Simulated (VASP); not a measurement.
# Driving VASP from ASE on GaCuSe2, part 2 of 4

Do ASE scripts that read GaCuSe2 from different structure formats give one answer, and do several routes find one equilibrium volume? All runs use PBEsol. Left out of this account: 1 further run (self-consistent run: a reference on another mesh). The start is a cell from a database of measured crystal structures.

VASP 6.6.1; PBEsol, no spin polarisation; plane waves and PAW (Ga_d, Cu, Se).

Still holding for the runs below: This run has no spin polarisation, although Cu can carry a moment.

So far. Step 2 (A single point (PBEsol, through ASE)): The pressure is -0.74 GPa and the largest force 0.413 eV/Å, so the cell is not at a minimum at these settings.

### Step 3. Total energy, forces and stress (PBEsol, through ASE)

System of this step: GaCuSe2. The structure is tetragonal, space group I-42d (No. 122). Conventional cell: a = 5.619 Å, b = 5.619 Å, c = 11.026 Å, α = 90.00°, β = 90.00°, γ = 90.00°. Ga has 4 Se at 2.42 Å nearest. Nearest to Cu lie 4 Se at 2.42 Å. Nearest to Se lie 2 Ga at 2.42 Å and 2 Cu at 2.42 Å. Farther neighbours and most contacts between anions are not listed.

The single point through ASE, with the structure read from a CIF with its space group. The file expands to the conventional cell of 16 atoms, on a 5×5×3 mesh.

run.py reads:

```python
import numpy as np
from ase.calculators.vasp import Vasp
from ase.io import read
from ase.dft.bandgap import bandgap

atoms = read('GaCuSe2.cif')

calc = Vasp(
    xc='pbesol',
    pp='PBE',
    prec='Accurate',
    encut=400,
    ediff=1e-06,
    nelm=100,
    ismear=-1,
    sigma=0.05,
    lreal=False,
    algo='Normal',
    nbands=89,
    lasph=True,
    lorbit=11,
    lwave=False,
    lcharg=False,
    kpar=8,
    isif=2,
    pp_version='64',
    setups={'Ga': '_d', 'Cu': '', 'Se': ''},
    kpts=(5, 5, 3),
    gamma=True,
    txt='vasp.out',
)
atoms.calc = calc

print("energy (eV):", round(atoms.get_potential_energy(), 6))
print("Fermi level (eV):", round(calc.get_fermi_level(), 4))
print("forces (eV/A):")
print(np.round(atoms.get_forces(), 4))
print("stress (GPa, Voigt, tension positive):", np.round(atoms.get_stress() * 160.21766, 3))
gap, p1, p2 = bandgap(calc, direct=False)
print("gap on the mesh (eV):", round(gap, 4))
```

GaCuSe2.cif reads:

```cif
data_GaCuSe2
_cell_length_a 5.61910000
_cell_length_b 5.61910000
_cell_length_c 11.02600000
_cell_angle_alpha 90.00000000
_cell_angle_beta 90.00000000
_cell_angle_gamma 90.00000000
_space_group_name_H-M_alt 'I-42d'
_space_group_name_Hall 'I -4 2bw'
_space_group_IT_number 122
loop_
_space_group_symop_operation_xyz
'x,y,z'
'y,-x,-z'
'-x,-y,z'
'-y,x,-z'
'x,-y+1/2,-z+1/4'
'y,x+1/2,z+1/4'
'-x,y+1/2,-z+1/4'
'-y,-x+1/2,z+1/4'
'x+1/2,y+1/2,z+1/2'
'y+1/2,-x+1/2,-z+1/2'
'-x+1/2,-y+1/2,z+1/2'
'-y+1/2,x+1/2,-z+1/2'
'x+1/2,-y,-z+3/4'
'y+1/2,x,z+3/4'
'-x+1/2,y,-z+3/4'
'-y+1/2,-x,z+3/4'
loop_
_atom_site_label
_atom_site_type_symbol
_atom_site_symmetry_multiplicity
_atom_site_Wyckoff_symbol
_atom_site_fract_x
_atom_site_fract_y
_atom_site_fract_z
_atom_site_occupancy
Ga1 Ga 4 b 0.5000000000 0.5000000000 0.0000000000 1
Cu1 Cu 4 a 0.0000000000 0.0000000000 0.0000000000 1
Se1 Se 8 d 0.2506200000 0.2500000000 0.1250000000 1
```

PAW data sets: Ga_d, Cu and Se (PBE family, release 64).

Launch:

```console
> export ASE_VASP_COMMAND="mpirun -np 8 vasp_std"
> python run.py
```

The program printed:

```text
energy (eV): -68.7197
Fermi level (eV): 3.9928
forces (eV/A):
[[ 0.     -0.     -0.    ]
 [-0.      0.     -0.    ]
 [ 0.      0.     -0.    ]
 [-0.     -0.     -0.    ]
 [-0.      0.     -0.    ]
 [-0.      0.     -0.    ]
 [ 0.      0.     -0.    ]
 [ 0.      0.     -0.    ]
 [-0.4126 -0.      0.    ]
 [-0.      0.4126 -0.    ]
 [ 0.4126  0.      0.    ]
 [ 0.     -0.4126 -0.    ]
 [ 0.     -0.4126 -0.    ]
 [-0.      0.4126 -0.    ]
 [-0.4126 -0.      0.    ]
 [ 0.4126  0.      0.    ]]
stress (GPa, Voigt, tension positive): [ 0.81   0.81   0.583 -0.     0.    -0.   ]
gap on the mesh (eV): 0.1812
```

Run time: 88 s. Hardware: 8 MPI ranks of Intel Xeon Platinum 8488C (Sapphire Rapids), shared host; peak memory 3.6 GiB; 11 min of CPU time.

The INCAR that ASE wrote:

```
ENCUT = 400.000000
SIGMA = 0.050000
EDIFF = 1.00e-06
ALGO = Normal
GGA = PS
PREC = Accurate
ISIF = 2
ISMEAR = -1
KPAR = 8
LORBIT = 11
NBANDS = 89
NELM = 100
LASPH = .TRUE.
LCHARG = .FALSE.
LWAVE = .FALSE.
LREAL = .FALSE.
```

ASE turned this into the KPOINTS:

```
KPOINTS created by Atomic Simulation Environment
0
Gamma
5 5 3
0 0 0
```

vasp.out:

```text
[banner, memory and clock lines left out]
running    8 mpi-ranks, on    1 nodes
 distrk:  each k-point on    1 cores,    8 groups
 distr:  one band on    1 cores,    1 groups

 POSCAR found type information on POSCAR GaCuSe
 POSCAR found :  3 types and      16 ions
 [... a notice as in an earlier step ...]

 [... a notice as in an earlier step ...]

 LDA part: xc-table for (Slater+PW92), standard interpolation
 POSCAR, INCAR and KPOINTS ok, starting setup
 FFT: planning ... GRIDC
 FFT: planning ... GRID_SOFT
 FFT: planning ... GRID
 WAVECAR not read
 entering main loop
       N       E                     dE             d eps       ncg     rms          rms(c)
DAV:   1     0.147958066271E+04    0.14796E+04   -0.50153E+04  2288   0.182E+03
DAV:   2     0.259086476049E+03   -0.12205E+04   -0.11599E+04  2160   0.557E+02
DAV:   3    -0.388172010255E+02   -0.29790E+03   -0.28180E+03  2581   0.225E+02
DAV:   4    -0.711204675637E+02   -0.32303E+02   -0.31551E+02  3013   0.764E+01
DAV:   5    -0.723991787002E+02   -0.12787E+01   -0.12664E+01  3080   0.172E+01    0.181E+01
DAV:   6    -0.729307883449E+02   -0.53161E+00   -0.65942E+01  2912   0.929E+01    0.137E+01
DAV:   7    -0.685031365806E+02    0.44277E+01   -0.18164E+01  2944   0.704E+01    0.514E+00
DAV:   8    -0.690700133558E+02   -0.56688E+00   -0.89477E+00  3376   0.262E+01    0.503E+00
DAV:   9    -0.687182002142E+02    0.35181E+00   -0.26273E+00  3048   0.203E+01    0.827E-01
DAV:  10    -0.687184213860E+02   -0.22117E-03   -0.17472E-01  3224   0.522E+00    0.313E-01
DAV:  11    -0.687205497006E+02   -0.21283E-02   -0.30505E-02  3206   0.143E+00    0.163E-01
DAV:  12    -0.687207572903E+02   -0.20759E-03   -0.54413E-03  2896   0.984E-01    0.101E-01
DAV:  13    -0.687205654981E+02    0.19179E-03   -0.11169E-03  2916   0.511E-01    0.125E-02
DAV:  14    -0.687205872340E+02   -0.21736E-04   -0.20383E-04  2920   0.846E-02    0.108E-02
DAV:  15    -0.687205902625E+02   -0.30285E-05   -0.48933E-05  2782   0.725E-02    0.142E-02
DAV:  16    -0.687205881691E+02    0.20933E-05   -0.13896E-05  2208   0.495E-02    0.471E-03
DAV:  17    -0.687205877500E+02    0.41917E-06   -0.16839E-06  1500   0.694E-03
   1 F= -.68720588E+02 E0= -.68719700E+02  d E =-.177456E-02
```

Parts of OUTCAR (step 3):

```text
  LATTYP: Found a simple tetragonal cell.
 ALAT       =     5.6191000000
 C/A-ratio  =     1.9622359453

 Found     12 irreducible k-points:

   k-points           NKPTS =     12   k-points in BZ     NKDIM =     12   number of bands    NBANDS=     89

   dimension x,y,z NGX =    40 NGY =   40 NGZ =   72
   dimension x,y,z NGXF=    80 NGYF=   80 NGZF=  144

   ENCUT  =  400.0 eV  29.40 Ry    5.42 a.u.   9.16  9.16 17.98*2*pi/ulx,y,z

   NELECT =     144.0000    total number of electrons

 E-fermi :   3.9928

 k-point     1 :       0.0000    0.0000    0.0000
  band No.  band energies     occupation
    ...
     68       2.9583      2.00000
     69       2.9583      2.00000
     70       3.7586      1.98171
     71       3.7586      1.98171
     72       3.8855      1.79071
     73       4.0667      0.37150
     74       5.7014      0.00000
     75       5.7302      0.00000
     76       5.7302      0.00000
     77       5.7598      0.00000
    ...

 k-point     2 :       0.2000    0.0000    0.0000
  band No.  band energies     occupation
    ...
     68       2.9477      2.00000
     69       2.9511      2.00000
     70       3.1057      2.00000
     71       3.4817      1.99993
     72       3.6505      1.99788
     73       5.1954      0.00000
     74       5.6876      0.00000
     75       6.0266      0.00000
     76       6.0539      0.00000
     77       6.2816      0.00000
    ...

  Total       -1.7603768     -1.7603768     -1.2675344      0.0000000      0.0000000     -0.0000000
  in kB       -8.1014863     -8.1014863     -5.8333608      0.0000000      0.0000000     -0.0000000
  external PRESSURE =      -7.3454445 kB  Pullay stress =       0.0000000 kB

  energy-cutoff  :      400.00
  volume of cell :      348.14
      direct lattice vectors                 reciprocal lattice vectors
     5.619100000  0.000000000  0.000000000     0.177964443  0.000000000  0.000000000
     0.000000000  5.619100000  0.000000000     0.000000000  0.177964443  0.000000000
     0.000000000  0.000000000 11.026000000     0.000000000  0.000000000  0.090694722

 POSITION                                       TOTAL-FORCE (eV/Angst)
 -----------------------------------------------------------------------------------
      2.80955      2.80955      0.00000         0.000000     -0.000000     -0.000000
      2.80955      0.00000      2.75650        -0.000000      0.000000     -0.000000
      0.00000      0.00000      5.51300         0.000000      0.000000     -0.000000
      0.00000      2.80955      8.26950        -0.000000     -0.000000     -0.000000
      0.00000      0.00000      0.00000        -0.000000      0.000000     -0.000000
      0.00000      2.80955      2.75650        -0.000000      0.000000     -0.000000
      2.80955      2.80955      5.51300         0.000000      0.000000     -0.000000
      2.80955      0.00000      8.26950         0.000000      0.000000     -0.000000
      1.40826      1.40478      1.37825        -0.412551     -0.000000      0.000000
      1.40478      4.21084      9.64775        -0.000000      0.412551     -0.000000
      4.21084      4.21433      1.37825         0.412551      0.000000      0.000000
      4.21433      1.40826      9.64775         0.000000     -0.412551     -0.000000
      1.40478      4.21781      4.13475         0.000000     -0.412551     -0.000000
      4.21433      1.40129      4.13475        -0.000000      0.412551     -0.000000
      4.21781      4.21433      6.89125        -0.412551     -0.000000      0.000000
      1.40129      1.40478      6.89125         0.412551      0.000000      0.000000
 -----------------------------------------------------------------------------------
    total drift:                                0.000000      0.000000     -0.000000

  FREE ENERGIE OF THE ION-ELECTRON SYSTEM (eV)
  ---------------------------------------------------
  free  energy   TOTEN  =       -68.7205877500 eV

  energy  without entropy=      -68.7188131855  energy(sigma->0) =      -68.71970047

 total charge
# of ion       s       p       d       tot
------------------------------------------
    1        0.875   0.744  10.027  11.646
    2        0.875   0.744  10.027  11.646
    3        0.875   0.744  10.027  11.646
    4        0.875   0.744  10.027  11.646
    5        0.369   0.337   9.269   9.976
    6        0.369   0.337   9.269   9.976
    7        0.369   0.337   9.269   9.976
    8        0.369   0.337   9.269   9.976
    9        1.446   2.379   0.050   3.874
   10        1.446   2.379   0.050   3.874
   11        1.446   2.379   0.050   3.874
   12        1.446   2.379   0.050   3.874
   13        1.446   2.379   0.050   3.874
   14        1.446   2.379   0.050   3.874
   15        1.446   2.379   0.050   3.874
   16        1.446   2.379   0.050   3.874
--------------------------------------------------
tot         16.540  23.355  77.583 117.479

[... 2 parts as in an earlier step ...]

[... 7 further parts left out ...]
```

This step gave:

* SCF cycles: 17
* electrons: 144
* bands: 89
* irreducible k-points: 12
* free energy (TOTEN): -68.7206 eV
* energy at zero smearing: -68.7197 eV
* Fermi energy: 3.993 eV
* pressure: -0.7345 GPa

Force by atom:

```csv
atom,x (eV/Å),y (eV/Å),z (eV/Å),size
Ga1,0.000,0.000,0.000,0.000
Ga2,0.000,0.000,0.000,0.000
Ga3,0.000,0.000,0.000,0.000
Ga4,0.000,0.000,0.000,0.000
Cu5,0.000,0.000,0.000,0.000
Cu6,0.000,0.000,0.000,0.000
Cu7,0.000,0.000,0.000,0.000
Cu8,0.000,0.000,0.000,0.000
Se9,-0.413,0.000,0.000,0.413
Se10,0.000,0.413,0.000,0.413
Se11,0.413,0.000,0.000,0.413
Se12,0.000,-0.413,0.000,0.413
Se13,0.000,-0.413,0.000,0.413
Se14,0.000,0.413,0.000,0.413
Se15,-0.413,0.000,0.000,0.413
Se16,0.413,0.000,0.000,0.413
```

The energy lies +0.19 meV an atom from the first script, since this cell and mesh sample the zone at other points.

(Part 2 of 4 ends here.)

[Lines on the potential files, build, host, timing and source positions are cut from VASP's logs without a mark.]

[Logs are printed without paths, hosts, clocks, repeated set-up lines and the standing remarks that a program may print on its own settings, such as how far it seeks lower states.]

[Hosts, paths, dates, database ids (printed as entryN), source tags and the programs' standing remarks are cut or masked in the printed files.]

[A measured line is paired with the nearest computed mode of its activity, which favours agreement.]

[In band tables of VASP the shares of atoms and orbitals are scaled to a sum of 1 inside the atoms' spheres.]
